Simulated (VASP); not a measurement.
# SrAlGe (P-6m2) in VASP: single point with PBEsol

Aim: the single point of SrAlGe with PBEsol.

All numbers are computed with VASP 6.6.1; they aren't measurements. Logs are shortened: lines on timing, memory, paths and dates and some standing lists are left out, and cuts for length are marked.

### 1 Starting point

Symmetry: P-6m2, No. 187, hexagonal system. The conventional cell has a = 4.297 Å, b = 4.297 Å, c = 4.779 Å, α = 90.00°, β = 90.00°, γ = 120.00°. Sr (site symmetry -6m2) has 6 Al at 3.44 Å and 6 Ge at 3.44 Å as nearest neighbours. Around Al (site symmetry -6m2) lie 3 Ge at 2.48 Å. Around Ge (site symmetry -6m2) lie 3 Al at 2.48 Å.

The cell comes from a database or a generator and needn't be the stable form of this composition.

### 2 Single point, PBEsol

INCAR reads:

```
PREC     = Accurate       # precision mode
ENCUT    = 520            # plane-wave cutoff, eV
EDIFF    = 1E-6           # SCF threshold, eV
ISMEAR   = 1              # smearing method
SIGMA    = 0.1            # smearing width, eV
LREAL    = F              # projectors in reciprocal space
LASPH    = T              # aspherical terms in the spheres
NELM     = 60             # most SCF steps
ALGO     = Normal         # electronic algorithm
ISIF     = 2              # what is computed and relaxed
LWAVE    = F              # write WAVECAR
LCHARG   = T              # write CHGCAR
GGA      = PS             # functional
LELF     = T              # ELF
LVHAR    = T            
NBANDS   = 20             # bands
```

KPOINTS reads:

```
Automatic mesh
0
Gamma
  6 6 5
```

POSCAR reads:

```
SrAlGe
1.0
    4.2965200000      0.0000000000      0.0000000000
   -2.1482600000      3.7208954679      0.0000000000
    0.0000000000      0.0000000000      4.7790200000
Sr Al Ge
1 1 1
Direct
    0.0000000000      0.0000000000      0.0000000000
    0.6666666667      0.3333333333      0.5000000000
    0.3333333333      0.6666666667      0.5000000000
```

Potentials or basis: VASP PAW PBE potentials, release 64 (Sr_sv, Al, Ge_d).

The run is started by

```bash
cat potpaw_PBE.64/Sr_sv/POTCAR potpaw_PBE.64/Al/POTCAR potpaw_PBE.64/Ge_d/POTCAR > POTCAR
mpirun -np 1 vasp_std > vasp.out
```

OUTCAR:

```text
PREC = Accurate
   ENCUT = 520
   EDIFF = 1E-6
   ISMEAR = 1
   LREAL = F
   LASPH = T
   NELM = 60
   ISIF = 2
   GGA = PS

 ion  position               nearest neighbor table
   1  0.000  0.000  0.000-   2 3.44   3 3.44   2 3.44   3 3.44   2 3.44   2 3.44   3 3.44   3 3.44
                             2 3.44   2 3.44   3 3.44   3 3.44
   2  0.667  0.333  0.500-   3 2.48   3 2.48   3 2.48   1 3.44   1 3.44   1 3.44   1 3.44   1 3.44
                             1 3.44
   3  0.333  0.667  0.500-   2 2.48   2 2.48   2 2.48   1 3.44   1 3.44   1 3.44   1 3.44   1 3.44
                             1 3.44

  LATTYP: Found a hexagonal cell.
 ALAT       =     4.2965200000
 C/A-ratio  =     1.1123001871

  Lattice vectors:

 A1 = (   4.2965200000,   0.0000000000,   0.0000000000)
 A2 = (  -2.1482600000,   3.7208954679,   0.0000000000)
 A3 = (   0.0000000000,   0.0000000000,   4.7790200000)

Analysis of symmetry for initial positions (statically):
=====================================================================
 Subroutine PRICEL returns:
 Original cell was already a primitive cell.

 Routine SETGRP: Setting up the symmetry group for a
 hexagonal supercell.

 Subroutine GETGRP returns: Found 12 space group operations
 (whereof 12 operations were pure point group operations)
 out of a pool of 24 trial point group operations.

The static configuration has the point symmetry D_3h.

Analysis of symmetry for dynamics (positions and initial velocities):
=====================================================================
 Subroutine PRICEL returns:
 Original cell was already a primitive cell.

 Routine SETGRP: Setting up the symmetry group for a
 hexagonal supercell.

 Subroutine GETGRP returns: Found 12 space group operations
 (whereof 12 operations were pure point group operations)
 out of a pool of 24 trial point group operations.

The dynamic configuration has the point symmetry D_3h.

 Subroutine INISYM returns: Found 12 space group operations
 (whereof 12 operations are pure point group operations),
 and found     1 'primitive' translations

----------------------------------------------------------------------------------------

                                     Primitive cell

  volume of cell :      76.4017

  direct lattice vectors                    reciprocal lattice vectors
     4.296520000  0.000000000  0.000000000     0.232746502  0.134376255  0.000000000
    -2.148260000  3.720895468  0.000000000     0.000000000  0.268752511  0.000000000
     0.000000000  0.000000000  4.779020000     0.000000000  0.000000000  0.209247921

  length of vectors
     4.296520000  4.296520000  4.779020000     0.268752511  0.268752511  0.209247921

  position of ions in fractional coordinates (direct lattice)
     0.000000000  0.000000000  0.000000000
     0.666666667  0.333333333  0.500000000
     0.333333333  0.666666667  0.500000000

  ion indices of the primitive-cell ions
   primitive index   ion index
                 1           1
                 2           2
                 3           3

----------------------------------------------------------------------------------------

 KPOINTS: Automatic mesh

Automatic generation of k-mesh.
 Grid dimensions read from file:
 generate k-points for:    6    6    5

 Generating k-lattice:

  Cartesian coordinates                     Fractional coordinates (reciprocal lattice)
     0.038791084  0.022396043  0.000000000     0.166666667  0.000000000  0.000000000
     0.000000000  0.044792085  0.000000000     0.000000000  0.166666667  0.000000000
     0.000000000  0.000000000  0.041849584     0.000000000  0.000000000  0.200000000

  Length of vectors
     0.044792085  0.044792085  0.041849584

  Shift w.r.t. Gamma in fractional coordinates (k-lattice)
     0.000000000  0.000000000  0.000000000

 Subroutine IBZKPT returns following result:
 ===========================================

 Found     21 irreducible k-points:

 Following reciprocal coordinates:
            Coordinates               Weight
  0.000000  0.000000  0.000000      1.000000
  0.166667  0.000000  0.000000      6.000000
  0.333333  0.000000  0.000000      6.000000
  0.500000  0.000000  0.000000      3.000000
  0.166667  0.166667  0.000000      6.000000
  0.333333  0.166667  0.000000     12.000000
[... 13 lines left out ...]
  0.333333  0.166667  0.400000     24.000000
  0.333333  0.333333  0.400000      4.000000
   k-points           NKPTS =     21   k-points in BZ     NKDIM =     21   number of bands    NBANDS=     20
   number of dos      NEDOS =    301   number of ions     NIONS =      3
   total plane-waves  NPLWV =  36864
   dimension x,y,z NGX =    32 NGY =   32 NGZ =   36
   dimension x,y,z NGXF=    64 NGYF=   64 NGZF=   72
   ions per type =               1   1   1
   NGX,Y,Z   is equivalent  to a cutoff of  12.38, 12.38, 12.52 a.u.
   NGXF,Y,Z  is equivalent  to a cutoff of  24.76, 24.76, 25.05 a.u.
 SYSTEM =  unknown system
   PREC   = accura    normal or accurate (medium, high low for compatibility)
   ISTART =      0    job   : 0-new  1-cont  2-samecut
   ICHARG =      2    charge: 1-file 2-atom 10-const
   ISPIN  =      1    spin polarized calculation?
   LNONCOLLINEAR =      F non collinear calculations
   LSORBIT =      F    spin-orbit coupling
   LASPH  =      T    aspherical Exc in radial PAW
   ENCUT  =  520.0 eV  38.22 Ry    6.18 a.u.   7.99  7.99  8.89*2*pi/ulx,y,z
   NELM   =     60;   NELMIN=  2; NELMDL= -5     # of ELM steps
   EDIFF  = 0.1E-05   stopping-criterion for ELM
   LREAL  =      F    real-space projection
   EDIFFG = 0.1E-04   stopping-criterion for IOM
   NSW    =      0    number of steps for IOM
   IBRION =     -1    ionic relax: 0-MD 1-quasi-New 2-CG
   NFREE  =      0    steps in history (QN), initial steepest desc. (CG)
   ISIF   =      2    stress and relaxation
   ISYM   =      2    0-nonsym 1-usesym 2-fastsym
   POTIM  = 0.5000    time-step for ionic-motion
   TEBEG  =    0.0;   TEEND  =   0.0 temperature during run
   PSTRESS=    0.0 pullay stress
   NELECT =      27.0000    total number of electrons
   NUPDOWN=      -1.0000    fix difference up-down
   EMIN   =  10.00;   EMAX   =-10.00  energy-range for DOS
   EFERMI =   0.00;   METHOD = LEGACY
   ISMEAR =     1;   SIGMA  =   0.10  broadening in eV -4-tet -1-fermi 0-gaus
   EFERMI_NEDOS =   21; number of points for ismear=-14 and -15
   IALGO  =     38    algorithm
   IMIX   =      4    mixing-type and parameters
     AMIX     =   0.40;   BMIX     =  1.00
     AMIX_MAG =   1.60;   BMIX_MAG =  1.00
  volume/ion in A,a.u.               =      25.47       171.86
  Fermi-wavevector in a.u.,A,eV,Ry     =   1.157431  2.187227 18.226991  1.339646
  Thomas-Fermi vector in A             =   2.294042
   LORBIT       =      0    0 simple, 1 ext, 2 COOP (PROOUT), +10 PAW based schemes
   GGA     = PS    functional components
   LHFCALC =     F    Hartree Fock is set to
   AEXX    =    0.0000 exact exchange contribution
   IVDW    =     0    specifies the selected vdW correction
   LEPSILON=     F    determine dielectric tensor
   LRPA    =     F    only Hartree local field effects (RPA)
 non-spin polarized calculation
 Methfessel and Paxton  Order N= 1 SIGMA  =   0.10
  energy-cutoff  :      520.00
  volume of cell :       76.40
 maximum number of plane-waves:      2082
 NGX is ok and might be reduce to    32
   NGX = 15   NGY = 15   NGZ = 17

 number of electron      26.9999997 magnetization

 Free energy of the ion-electron system (eV)
  ---------------------------------------------------
  ext. energy  EPLUGINS =         0.00000000
  ---------------------------------------------------
  free energy    TOTEN  =       -12.32295929 eV

  energy without entropy =      -12.31840101  energy(sigma->0) =      -12.32143986

 E-fermi :   4.2717     XC(G=0):  -9.5199

 val. band max:        4.2197069499   @ k =   0.3333   0.0000   0.2000
 cond. band min:       4.2769789354   @ k =   0.1667   0.0000   0.0000
 fundamental gap:      0.0572719855
 Fermi energy:         4.2717231948

 k-point     1 :       0.0000    0.0000    0.0000
  band No.  band energies     occupation
      1     -31.0380      2.00000
      2     -19.9015      2.00000
      3     -19.9015      2.00000
      4     -19.8776      2.00000
      5     -19.8691      2.00000
      6     -19.8691      2.00000
[... 12 lines left out ...]
     19       8.4818      0.00000
     20       8.7601      0.00000

 k-point     2 :       0.1667    0.0000    0.0000
  band No.  band energies     occupation
      1     -31.0355      2.00000
      2     -19.9016      2.00000
      3     -19.9006      2.00000
      4     -19.8770      2.00000
      5     -19.8695      2.00000
      6     -19.8692      2.00000
[... 12 lines left out ...]
     19       8.1511      0.00000
     20       8.5591      0.00000

 k-point     3 :       0.3333    0.0000    0.0000
  band No.  band energies     occupation
      1     -31.0306      2.00000
      2     -19.9019      2.00000
      3     -19.8988      2.00000
      4     -19.8758      2.00000
      5     -19.8704      2.00000
      6     -19.8694      2.00000
[... 12 lines left out ...]
     19       8.6871      0.00000
     20       9.7953      0.00000

 k-point     4 :       0.5000    0.0000    0.0000
  band No.  band energies     occupation
      1     -31.0281      2.00000
      2     -19.9020      2.00000
      3     -19.8979      2.00000
      4     -19.8751      2.00000
      5     -19.8708      2.00000
      6     -19.8695      2.00000
[... 360 lines left out ...]
 k-point    20 :       0.3333    0.1667    0.4000
  band No.  band energies     occupation
      1     -31.0270      2.00000
      2     -19.9015      2.00000
      3     -19.8986      2.00000
      4     -19.8746      2.00000
      5     -19.8704      2.00000
      6     -19.8699      2.00000
[... 12 lines left out ...]
     19       9.5883      0.00000
     20      10.0764      0.00000

 k-point    21 :       0.3333    0.3333    0.4000
  band No.  band energies     occupation
      1     -31.0258      2.00000
      2     -19.9002      2.00000
      3     -19.8994      2.00000
      4     -19.8743      2.00000
      5     -19.8706      2.00000
      6     -19.8699      2.00000
[... 12 lines left out ...]
     19       9.3185      0.00000
     20       9.4016      0.00000

------------------------ aborting loop because EDIFF is reached ----------------------------------------

  FORCE on cell =-STRESS in cart. coord.  units (eV):
  Direction    XX          YY          ZZ          XY          YZ          ZX
  --------------------------------------------------------------------------------------
  -------------------------------------------------------------------------------------
  Total       -0.2992605     -0.2992605     -0.9808594      0.0000000      0.0000000     -0.0000000
  in kB       -6.2756227     -6.2756227    -20.5690480      0.0000000      0.0000000     -0.0000000
  external PRESSURE =     -11.0400978 kB  Pullay stress =       0.0000000 kB

 VOLUME and BASIS-vectors are now :
 -----------------------------------------------------------------------------
  energy-cutoff  :      520.00
  volume of cell :       76.40
      direct lattice vectors                 reciprocal lattice vectors
     4.296520000  0.000000000  0.000000000     0.232746502  0.134376255  0.000000000
    -2.148260000  3.720895468  0.000000000     0.000000000  0.268752511  0.000000000
     0.000000000  0.000000000  4.779020000     0.000000000  0.000000000  0.209247921

 POSITION                                       TOTAL-FORCE (eV/Angst)
 -----------------------------------------------------------------------------------
      0.00000      0.00000      0.00000        -0.000000      0.000000      0.000000
      2.14826      1.24030      2.38951        -0.000000     -0.000000      0.000000
     -0.00000      2.48060      2.38951         0.000000     -0.000000      0.000000
 -----------------------------------------------------------------------------------
    total drift:                                0.000002     -0.000001     -0.000000

  FREE ENERGIE OF THE ION-ELECTRON SYSTEM (eV)
  ---------------------------------------------------
  free  energy   TOTEN  =       -12.3229592875 eV

  energy  without entropy=      -12.3184010074  energy(sigma->0) =      -12.32143986
```

Wall time 40 s (1 thread of Intel Xeon Platinum 8259CL at 2.50GHz (Skylake/Cascade Lake), shared host); peak memory 0.2 GiB.

Results:

| Quantity | Value |
| --- | --- |
| Free energy | -12.3230 eV |
| Pressure | -1.1 GPa |
| Band gap on the k mesh | none (metal or under the smearing width) |

Levels at points of the mesh, in eV from the Fermi level:
```tsv
k point	band 9	band 10	band 11	band 12	band 13	band 14	band 15	band 16	band 17	band 18
(0.00, 0.00, 0.00)	-17.28	-10.20	-1.64	-1.23	-1.23	-0.60	0.60	2.75	2.75	4.21
(0.50, 0.00, 0.00)	-17.33	-8.68	-5.98	-2.08	-1.36	-0.51	1.60	2.63	3.20	3.44
```

Caveat: the PAW data sets were made with another functional, which shifts forces and pressure a little.
